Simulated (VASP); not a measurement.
# V3Ru (Fm-3m) in VASP: further runs, part 2 of 2

VASP 6.6.1. Earlier steps stand in the parts before.

## (5) Single point, PBEsol, collinear spin, typed start

This run uses another cell than the first one, of 13.19 Å³/atom, 1.023 times its volume.

File INCAR:

```
PREC     = Accurate       # precision mode
ENCUT    = 520            # plane-wave cutoff, eV
EDIFF    = 1E-6           # SCF threshold, eV
ISMEAR   = 0              # smearing method
SIGMA    = 0.1            # smearing width, eV
LREAL    = False          # projectors in reciprocal space
LASPH    = True           # aspherical terms in the spheres
NELM     = 150            # most SCF steps
ALGO     = Normal         # electronic algorithm
ISIF     = 2              # what is computed and relaxed
LWAVE    = False          # write WAVECAR
LCHARG   = True           # write CHGCAR
ISPIN    = 2              # spin polarisation
MAGMOM   = 2 2 2 0        # initial moments
LORBIT   = 11             # projections on sites
LMAXMIX  = 4              # l up to which the mixer works
GGA      = PS             # functional
LELF     = True           # ELF
LVHAR    = True         
NBANDS   = 38             # bands
```

File KPOINTS:

```
regular mesh
0
Gamma
  6 6 6
```

File POSCAR:

```
V3Ru
1.0
    0.0000000000      2.9766805900      2.9766805900
    2.9766805900      0.0000000000      2.9766805900
    2.9766805900      2.9766805900      0.0000000000
V Ru
3 1
Direct
    0.2500000000      0.2500000000      0.2500000000
    0.7500000000      0.7500000000      0.7500000000
    0.5000000000      0.5000000000      0.5000000000
    0.0000000000      0.0000000000      0.0000000000
```

Potentials or basis: VASP PAW PBE potentials, release 64 (V_sv, Ru_pv).

Started as:

```
$ cat potpaw_PBE.64/V_sv/POTCAR potpaw_PBE.64/Ru_pv/POTCAR > POTCAR
$ mpirun -np 1 vasp_std > vasp.out
```

OUTCAR:

```text
PREC = Accurate
   ENCUT = 520
   EDIFF = 1E-6
   ISMEAR = 0
   LREAL = False
   LASPH = True
   NELM = 150
   ISIF = 2
   ISPIN = 2
   LORBIT = 11
   GGA = PS

 ion  position               nearest neighbor table
   1  0.250  0.250  0.250-   4 2.58   4 2.58   4 2.58   3 2.58   4 2.58   3 2.58   3 2.58   3 2.58

   2  0.750  0.750  0.750-   3 2.58   3 2.58   3 2.58   3 2.58   4 2.58   4 2.58   4 2.58   4 2.58

   3  0.500  0.500  0.500-   1 2.58   1 2.58   1 2.58   1 2.58   2 2.58   2 2.58   2 2.58   2 2.58
                             4 2.98   4 2.98   4 2.98   4 2.98   4 2.98   4 2.98
   4  0.000  0.000  0.000-   2 2.58   2 2.58   2 2.58   1 2.58   2 2.58   1 2.58   1 2.58   1 2.58
                             3 2.98   3 2.98   3 2.98   3 2.98   3 2.98   3 2.98

  LATTYP: Found a face centered cubic cell.
 ALAT       =     5.9533611800

  Lattice vectors:

 A1 = (   0.0000000000,   2.9766805900,   2.9766805900)
 A2 = (   2.9766805900,   0.0000000000,   2.9766805900)
 A3 = (   2.9766805900,   2.9766805900,   0.0000000000)

Analysis of symmetry for initial positions (statically):
=====================================================================
 Subroutine PRICEL returns:
 Original cell was already a primitive cell.

 Routine SETGRP: Setting up the symmetry group for a
 face centered cubic supercell.

 Subroutine GETGRP returns: Found 48 space group operations
 (whereof 48 operations were pure point group operations)
 out of a pool of 48 trial point group operations.

The static configuration has the point symmetry O_h .

Analysis of symmetry for dynamics (positions and initial velocities):
=====================================================================
 Subroutine PRICEL returns:
 Original cell was already a primitive cell.

 Routine SETGRP: Setting up the symmetry group for a
 face centered cubic supercell.

 Subroutine GETGRP returns: Found 48 space group operations
 (whereof 48 operations were pure point group operations)
 out of a pool of 48 trial point group operations.

The dynamic configuration has the point symmetry O_h .

Analysis of structural, dynamic, and magnetic symmetry:
=====================================================================
 Subroutine PRICEL returns:
 Original cell was already a primitive cell.

 Routine SETGRP: Setting up the symmetry group for a
 face centered cubic supercell.

 Subroutine GETGRP returns: Found 48 space group operations
 (whereof 48 operations were pure point group operations)
 out of a pool of 48 trial point group operations.

The overall configuration has the point symmetry O_h .

 Subroutine INISYM returns: Found 48 space group operations
 (whereof 48 operations are pure point group operations),
 and found     1 'primitive' translations

----------------------------------------------------------------------------------------

                                     Primitive cell

  volume of cell :      52.7505

[... 77 lines left out ...]
   ISPIN  =      2    spin polarized calculation?
   LNONCOLLINEAR =      F non collinear calculations
   LSORBIT =      F    spin-orbit coupling
   LASPH  =      T    aspherical Exc in radial PAW
   ENCUT  =  520.0 eV  38.22 Ry    6.18 a.u.   7.83  7.83  7.83*2*pi/ulx,y,z
   NELM   =    150;   NELMIN=  2; NELMDL= -5     # of ELM steps
   EDIFF  = 0.1E-05   stopping-criterion for ELM
   LREAL  =      F    real-space projection
   EDIFFG = 0.1E-04   stopping-criterion for IOM
   NSW    =      0    number of steps for IOM
   IBRION =     -1    ionic relax: 0-MD 1-quasi-New 2-CG
   NFREE  =      0    steps in history (QN), initial steepest desc. (CG)
   ISIF   =      2    stress and relaxation
   ISYM   =      2    0-nonsym 1-usesym 2-fastsym
   POTIM  = 0.5000    time-step for ionic-motion
   TEBEG  =    0.0;   TEEND  =   0.0 temperature during run
   PSTRESS=    0.0 pullay stress
   NELECT =      53.0000    total number of electrons
   NUPDOWN=      -1.0000    fix difference up-down
   EMIN   =  10.00;   EMAX   =-10.00  energy-range for DOS
   EFERMI =   0.00;   METHOD = LEGACY
   ISMEAR =     0;   SIGMA  =   0.10  broadening in eV -4-tet -1-fermi 0-gaus
   EFERMI_NEDOS =   21; number of points for ismear=-14 and -15
   IALGO  =     38    algorithm
   IMIX   =      4    mixing-type and parameters
     AMIX     =   0.40;   BMIX     =  1.00
     AMIX_MAG =   1.60;   BMIX_MAG =  1.00
  volume/ion in A,a.u.               =      13.19        88.99
  Fermi-wavevector in a.u.,A,eV,Ry     =   1.639675  3.098537 36.579746  2.688535
  Thomas-Fermi vector in A             =   2.730441
   LORBIT       =     11    0 simple, 1 ext, 2 COOP (PROOUT), +10 PAW based schemes
   GGA     = PS    functional components
   LHFCALC =     F    Hartree Fock is set to
   AEXX    =    0.0000 exact exchange contribution
   IVDW    =     0    specifies the selected vdW correction
   LEPSILON=     F    determine dielectric tensor
   LRPA    =     F    only Hartree local field effects (RPA)
 spin polarized calculation
 Gauss-broadening in eV      SIGMA  =   0.10
  energy-cutoff  :      520.00
  volume of cell :       52.75
 maximum number of plane-waves:      1435
   NGX = 15   NGY = 15   NGZ = 15

 number of electron      53.0000001 magnetization       0.0006125

 Free energy of the ion-electron system (eV)
  ---------------------------------------------------
  ext. energy  EPLUGINS =         0.00000000
  ---------------------------------------------------
  free energy    TOTEN  =       -40.18545772 eV

  energy without entropy =      -40.16853052  energy(sigma->0) =      -40.17699412

 E-fermi :  10.8459     XC(G=0): -13.5054

 val. band max:       10.8395032423   @ k =   0.5000   0.3333   0.1667
 cond. band min:      10.8714229392   @ k =   0.3333   0.0000   0.0000
 fundamental gap:      0.0319196969
 Fermi energy:        10.8459332692

 spin component 1

 k-point     1 :       0.0000    0.0000    0.0000
  band No.  band energies     occupation
      1     -52.9688      1.00000
      2     -52.8808      1.00000
      3     -52.4647      1.00000
      4     -31.9669      1.00000
      5     -31.9669      1.00000
      6     -31.9669      1.00000
[... 645 lines left out ...]
     37      14.1283      0.00000
     38      14.2389      0.00000
 Fermi energy:        10.8459332692

 spin component 2

 k-point     1 :       0.0000    0.0000    0.0000
  band No.  band energies     occupation
      1     -52.9692      1.00000
      2     -52.8813      1.00000
      3     -52.4636      1.00000
      4     -31.9666      1.00000
      5     -31.9666      1.00000
      6     -31.9666      1.00000
[... 645 lines left out ...]
     37      14.1281      0.00000
     38      14.2390      0.00000

------------------------ aborting loop because EDIFF is reached ----------------------------------------

  FORCE on cell =-STRESS in cart. coord.  units (eV):
  Direction    XX          YY          ZZ          XY          YZ          ZX
  --------------------------------------------------------------------------------------
  -------------------------------------------------------------------------------------
  Total       -1.7526824     -1.7526824     -1.7526824      0.0000000      0.0000000      0.0000000
  in kB      -53.2337541    -53.2337541    -53.2337541      0.0000000      0.0000000      0.0000000
  external PRESSURE =     -53.2337541 kB  Pullay stress =       0.0000000 kB

 VOLUME and BASIS-vectors are now :
 -----------------------------------------------------------------------------
  energy-cutoff  :      520.00
  volume of cell :       52.75
      direct lattice vectors                 reciprocal lattice vectors
     0.000000000  2.976680590  2.976680590    -0.167972339  0.167972339  0.167972339
     2.976680590  0.000000000  2.976680590     0.167972339 -0.167972339  0.167972339
     2.976680590  2.976680590  0.000000000     0.167972339  0.167972339 -0.167972339

 POSITION                                       TOTAL-FORCE (eV/Angst)
 -----------------------------------------------------------------------------------
      1.48834      1.48834      1.48834        -0.000000     -0.000000      0.000000
      4.46502      4.46502      4.46502         0.000000      0.000000     -0.000000
      2.97668      2.97668      2.97668         0.000000      0.000000      0.000000
      0.00000      0.00000      0.00000         0.000000      0.000000      0.000000
 -----------------------------------------------------------------------------------
    total drift:                                0.000000     -0.000000      0.000000

  FREE ENERGIE OF THE ION-ELECTRON SYSTEM (eV)
  ---------------------------------------------------
  free  energy   TOTEN  =       -40.1854577223 eV

  energy  without entropy=      -40.1685305186  energy(sigma->0) =      -40.17699412

 total charge

# of ion       s       p       d       tot
------------------------------------------
    1        2.341   6.253   3.071  11.665
    2        2.341   6.253   3.071  11.665
    3        2.324   6.217   3.164  11.704
    4        0.443   6.333   5.958  12.734
--------------------------------------------------
tot          7.448  25.056  15.264  47.768

 magnetization (x)

# of ion       s       p       d       tot
------------------------------------------
    1       -0.000  -0.000  -0.000  -0.000
    2       -0.000  -0.000  -0.000  -0.000
    3        0.000   0.000   0.001   0.001
    4       -0.000  -0.000   0.000   0.000
--------------------------------------------------
tot         -0.000   0.000   0.000   0.000
```

Wall time 59 s (1 thread of Intel Xeon Platinum 8259CL at 2.50GHz (Skylake/Cascade Lake), shared host); peak memory 0.22 GiB.

What came out:

| Property | Result |
| --- | --- |
| Free energy | -40.1855 eV |
| Pressure | -5.3 GPa |
| Band gap on the k mesh | none (metal or under the smearing width) |
| Net moment | 0.00 μB per cell |
| Valence electrons inside the program's atomic spheres | V 11.66, 11.70; Ru 12.73 |

Levels at points of the mesh, in eV from the Fermi level:
Spin up:
| k point | band 25 | band 26 | band 27 | band 28 | band 29 | band 30 |
| --- | --- | --- | --- | --- | --- | --- |
| (0.00, 0.00, 0.00) | -0.24 | -0.24 | -0.24 | 1.21 | 1.21 | 2.43 |
| (0.50, 0.00, 0.00) | -1.19 | -1.11 | -1.11 | 1.36 | 1.36 | 1.91 |
| (0.50, 0.50, 0.00) | -0.14 | 0.40 | 0.40 | 0.73 | 1.43 | 1.46 |
Spin down:
```
           k point  band 25  band 26  band 27  band 28  band 29  band 30
(0.00, 0.00, 0.00)    -0.24    -0.24    -0.24     1.21     1.21     2.43
(0.50, 0.00, 0.00)    -1.18    -1.11    -1.11     1.36     1.36     1.91
(0.50, 0.50, 0.00)    -0.14     0.40     0.40     0.73     1.43     1.46
```

Caveat: the PAW data sets were made with another functional, which shifts forces and pressure a little.

## (6) Overview

| task | spin | cell | k mesh | cutoff (eV) | smearing | gap on the mesh (eV) | pressure (GPa) |
| --- | --- | --- | --- | --- | --- | --- | --- |
| single point | off | Fm-3m, 12.89 Å³/atom | 12 × 12 × 12 | 520 | gaussian 0.1 eV | none | 0.2 |
| relaxation of cell and atoms | off | relaxed | 12 × 12 × 12 | 600 | gaussian 0.1 eV | none | 0.0 |
| single point | off | Fm-3m, 12.89 Å³/atom | 14 × 14 × 14 | 520 | gaussian 0.15 eV | none | 0.2 |
| single point | collinear, typed start | Fm-3m, 13.19 Å³/atom | 6 × 6 × 6 | 520 | gaussian 0.1 eV | none | -5.3 |

Alike in all rows: level PBEsol; potentials or basis VASP PAW PBE potentials, release 64 (V_sv, Ru_pv).

Every run on the cell as given and a fine mesh finds a metal.

Caveats: the PAW data sets were made with another functional, which shifts forces and pressure a little.

Total energies depend on the potentials used, so only differences within one code and one set of settings carry meaning.
